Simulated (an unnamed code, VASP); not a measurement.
# CsGeBr3: VASP beside the unnamed code, part 2 of 2

Wanted: the spread between two codes on one cell, functional and k mesh. The cell is taken from a series of runs on this material, whose earlier steps may have relaxed, scaled, displaced or heated it; both programs get it as it stands.

VASP 6.6.1 and the unnamed code.

So far: The starting structure; the unnamed code: single point, HSE06.

## (3) VASP: single point, HSE06

Level of this step: HSE06; plane waves and PAW (Cs_sv, Ge_d, Br) (VASP).

The same cell, functional and mesh now go to VASP, with its own data sets.

Lines of VASP's logs that name or quote its potential files are left out.

The run reads the wave functions of an earlier VASP run, which isn't shown here.

Contents of INCAR:

```
SYSTEM = CsGeBr3
PREC = Accurate
ENCUT = 410
EDIFF = 1E-06
NELM = 100
ISMEAR = 0
SIGMA = 0.01
LREAL = .FALSE.
ALGO = Normal
LHFCALC = .TRUE.
AEXX = 0.25
GGA = PE
HFSCREEN = 0.208
LASPH = .TRUE.
NBANDS = 28
PRECFOCK = Fast
LORBIT = 11
LWAVE = .FALSE.
LCHARG = .FALSE.
KPAR = 8
ISIF = 2
```

Contents of POSCAR:

```
CsGeBr3
1.0
    3.9692828316      2.2916665113      3.3349688208
   -3.9692828316      2.2916665113      3.3349688208
    0.0000000000     -4.5833330226      3.3349688208
Cs Ge Br
1 1 3
Direct
    0.0013040400      0.0013040400      0.0013040400
    0.4770829100      0.4770829100      0.4770829100
    0.0286681300      0.5054724600      0.5054724600
    0.5054724600      0.5054724600      0.0286681300
    0.5054724600      0.0286681300      0.5054724600
```

Contents of KPOINTS:

```
Automatic mesh
0
Gamma
4 4 4
0 0 0
```

Potentials, in the order of the species: Cs_sv, Ge_d and Br (PBE family, release 64).

Run with:

```sh
> mpirun -np 8 vasp_std
```

Numbers of over 12 decimals in the logs are rounded to 6 here.

What it wrote:

```text
[banner, memory and clock lines left out]
running    8 mpi-ranks, on    1 nodes
 distrk:  each k-point on    1 cores,    8 groups
 distr:  one band on    1 cores,    1 groups

 POSCAR found type information on POSCAR CsGeBr
 POSCAR found :  3 types and       5 ions
|                                                                             |
|           W    W    AA    RRRRR   N    N  II  N    N   GGGG   !!!           |
|           W    W   A  A   R    R  NN   N  II  NN   N  G    G  !!!           |
|           W    W  A    A  R    R  N N  N  II  N N  N  G       !!!           |
|           W WW W  AAAAAA  RRRRR   N  N N  II  N  N N  G  GGG   !            |
|           WW  WW  A    A  R   R   N   NN  II  N   NN  G    G                |
|           W    W  A    A  R    R  N    N  II  N    N   GGGG   !!!           |
|                                                                             |
|     For optimal performance we recommend to set                             |
|       NCORE = 2 up to number-of-cores-per-socket                            |
|     NCORE specifies how many cores store one orbital (NPAR=cpu/NCORE).      |
|     This setting can greatly improve the performance of VASP for DFT.       |
|     The default, NCORE=1 might be grossly inefficient on modern             |
|     multi-core architectures or massively parallel machines. Do your        |
|     Unfortunately you need to use the default for GW and RPA                |
|     calculations (for HF NCORE is supported but not extensively tested      |
|     yet).                                                                   |
|                                                                             |

 LDA part: xc-table for (Slater+PW92), standard interpolation
 found WAVECAR, reading the header
 POSCAR, INCAR and KPOINTS ok, starting setup
 FFT: planning ... GRIDC
 FFT: planning ... GRID_SOFT
 FFT: planning ... GRID
 reading WAVECAR
 the WAVECAR file was read successfully
 initial charge from wavefunction
 entering main loop
       N       E                     dE             d eps       ncg     rms          rms(c)
DAV:   1    -0.190508144345E+02   -0.19051E+02   -0.10770E+00   916   0.105E+01    0.144E+00
DAV:   2    -0.190541607977E+02   -0.33464E-02   -0.57695E-02   812   0.163E+00    0.925E-01
DAV:   3    -0.190494234682E+02    0.47373E-02   -0.48615E-03   892   0.644E-01    0.547E-01
DAV:   4    -0.190484732604E+02    0.95021E-03   -0.21593E-03   836   0.321E-01    0.329E-01
DAV:   5    -0.190483163519E+02    0.15691E-03   -0.43210E-04   900   0.147E-01    0.199E-01
DAV:   6    -0.190482532047E+02    0.63147E-04   -0.55020E-05   948   0.642E-02    0.115E-01
DAV:   7    -0.190482333015E+02    0.19903E-04   -0.19203E-05   908   0.327E-02    0.666E-02
DAV:   8    -0.190482279903E+02    0.53112E-05   -0.50929E-06   880   0.157E-02    0.383E-02
DAV:   9    -0.190482268517E+02    0.11386E-05   -0.12194E-06   604   0.819E-03    0.222E-02
DAV:  10    -0.190482268399E+02    0.11826E-07   -0.51560E-07   472   0.562E-03
   1 F= -.19048227E+02 E0= -.19048227E+02  d E =-.504189E-17
```

Parts of OUTCAR (step 3):

```text
ion  position               nearest neighbor table
   1  0.001  0.001  0.001-
   2  0.477  0.477  0.477-   4 2.55   3 2.55   5 2.55
   3  0.029  0.505  0.505-   2 2.55
   4  0.505  0.505  0.029-   2 2.55
   5  0.505  0.029  0.505-   2 2.55

  LATTYP: Found a trigonal (rhomboedric) cell.
 ALAT       =     5.6682412292
 COS(alpha) =     0.0192519852

 Subroutine GETGRP returns: Found  6 space group operations
 (whereof  6 operations were pure point group operations)

The static configuration has the point symmetry C_3v.

 Found     13 irreducible k-points:

   k-points           NKPTS =     13   k-points in BZ     NKDIM =     64   number of bands    NBANDS=     28

   dimension x,y,z NGX =    40 NGY =   40 NGZ =   40
   dimension x,y,z NGXF=    80 NGYF=   80 NGZF=   80

   ENCUT  =  410.0 eV  30.13 Ry    5.49 a.u.   9.36  9.36  9.36*2*pi/ulx,y,z

   NELECT =      44.0000    total number of electrons

 k-points in reciprocal lattice and weights: Automatic mesh
   0.00000000  0.00000000  0.00000000       0.016
   0.25000000  0.00000000 -0.00000000       0.094
   0.50000000  0.00000000 -0.00000000       0.047
   0.25000000  0.25000000 -0.00000000       0.094
   0.50000000  0.25000000 -0.00000000       0.188
  -0.25000000  0.25000000  0.00000000       0.094
   0.50000000  0.50000000 -0.00000000       0.047
   0.25000000  0.25000000  0.25000000       0.031
   0.50000000  0.25000000  0.25000000       0.094
  -0.25000000  0.25000000  0.25000000       0.094
   0.50000000  0.50000000  0.25000000       0.094
  -0.25000000  0.50000000  0.25000000       0.094
   0.50000000  0.50000000  0.50000000       0.016

  exchange ACFDT corr.  =         0.00000000  see jH, gK, PRB 81, 115126

 average (electrostatic) potential at core
       1 -44.9778       2 -71.3869       3 -60.6669       4 -60.6669       5 -60.6669

 E-fermi :   1.0897

 k-point     1 :       0.0000    0.0000    0.0000
  band No.  band energies     occupation
    ...
     18      -2.0021      2.00000
     19      -1.8538      2.00000
     20      -1.6808      2.00000
     21      -1.6808      2.00000
     22      -1.6060      2.00000
     23       4.7545      0.00000
     24       5.6136      0.00000
     25       5.6136      0.00000
     26       5.9077      0.00000
     27       6.2498      0.00000
    ...

 k-point     2 :       0.2500    0.0000   -0.0000
  band No.  band energies     occupation
    ...
     18      -2.0604      2.00000
     19      -1.9104      2.00000
     20      -1.8828      2.00000
     21      -1.7590      2.00000
     22      -1.4055      2.00000
     23       5.3684      0.00000
     24       5.4759      0.00000
     25       6.0667      0.00000
     26       6.1182      0.00000
     27       6.2563      0.00000
    ...

 k-point     3 :       0.5000    0.0000   -0.0000
  band No.  band energies     occupation
    ...
     18      -2.1017      2.00000
     19      -1.9752      2.00000
     20      -1.9655      2.00000
     21      -1.8319      2.00000
     22      -0.7808      2.00000
     23       3.8534      0.00000
     24       6.2959      0.00000
     25       6.5037      0.00000
     26       6.7814      0.00000
     27       6.9065      0.00000
    ...

  Total        0.3447596      0.3447596      0.5631696      0.0000000      0.0000000      0.0000000
  in kB        3.0347327      3.0347327      4.9572783      0.0000000      0.0000000      0.0000000
  external PRESSURE =       3.6755813 kB  Pullay stress =       0.0000000 kB

  energy-cutoff  :      410.00
  volume of cell :      182.01
      direct lattice vectors                 reciprocal lattice vectors
     3.969282832  2.291666511  3.334968821     0.125967340  0.072727278  0.099950959
    -3.969282832  2.291666511  3.334968821    -0.125967340  0.072727278  0.099950959
     0.000000000 -4.583333023  3.334968821     0.000000000 -0.145454555  0.099950959

 POSITION                                       TOTAL-FORCE (eV/Angst)
 -----------------------------------------------------------------------------------
      0.00000      0.00000      0.01305         0.000000      0.000000     -0.003782
      0.00000      0.00000      4.77317         0.000000      0.000000     -0.024991
     -1.89257     -1.09268      3.46708         0.051806      0.029910      0.009591
      0.00000      2.18535      3.46708         0.000000     -0.059820      0.009591
      1.89257     -1.09268      3.46708        -0.051806      0.029910      0.009591
 -----------------------------------------------------------------------------------
    total drift:                                0.000002     -0.000032      0.001728

  FREE ENERGIE OF THE ION-ELECTRON SYSTEM (eV)
  ---------------------------------------------------
  free  energy   TOTEN  =       -19.0482268399 eV

  energy  without entropy=      -19.0482268399  energy(sigma->0) =      -19.04822684

 total charge
# of ion       s       p       d       tot
------------------------------------------
    1        2.143   4.743   0.012   6.898
    2        1.382   0.655  10.034  12.071
    3        1.608   3.281   0.012   4.902
    4        1.608   3.281   0.012   4.902
    5        1.608   3.281   0.012   4.902
--------------------------------------------------
tot          8.350  15.241  10.084  33.675

[... 3 further parts left out ...]
```

The run ends at a pressure of 0.37 GPa, with forces up to 0.061 eV/Å.

## (4) Side by side

Known differences besides the potentials themselves: exact exchange at q = 0 is treated differently, which shows on coarse meshes; VASP keeps PBE cores, the unnamed code makes them for the functional; fixed occupations in the unnamed code, narrow Gaussian smearing in VASP; the cutoff is 420 eV in the unnamed code and 410 eV in VASP; VASP takes a coarser grid for exact exchange (PRECFOCK = Fast). Total energies have different zeros and are not compared.

The two programs side by side:

```
              quantity  unnamed  VASP  difference
        pressure (GPa)    0.42   0.37       +0.05
gap on the k mesh (eV)   1.819  1.798      +0.021
```

Forces (eV/Å; atoms numbered as in POSCAR):

```
atom       unnamed x, y, z          VASP x, y, z
 Cs1  0.000, 0.000, -0.003  0.000, 0.000, -0.004
 Ge2  0.000, 0.000, -0.038  0.000, 0.000, -0.025
 Br3   0.055, 0.032, 0.014   0.052, 0.030, 0.010
 Br4  0.000, -0.064, 0.014  0.000, -0.060, 0.010
 Br5  -0.055, 0.032, 0.014  -0.052, 0.030, 0.010
```

The forces differ by 4.2 meV/Å r.m.s., which is 15.0 % of the r.m.s. force of 0.028 eV/Å (both taken over all components). A gap on the mesh is an upper bound, since the band edges may lie between its points.

## (5) Outcome

```
difference in gap on the k mesh (single point, HSE06) : 0.021 eV
```

The difference in gap on the k mesh is 0.021 eV (single point, HSE06), within the 0.08 eV picked in this series as the mark of a large difference. How closely two codes agree says nothing of how well the functional describes the real material.

[Lines on the potential files, build, host, timing and source positions are cut from VASP's logs without a mark.]

[Logs are printed without paths, hosts, clocks, repeated set-up lines and the standing remarks that a program may print on its own settings, such as how far it seeks lower states.]

[Hosts, paths, dates, database ids (printed as entryN), source tags and the programs' standing remarks are cut or masked in the printed files.]

[VASP runs that did not converge can be left out without a line of their own.]
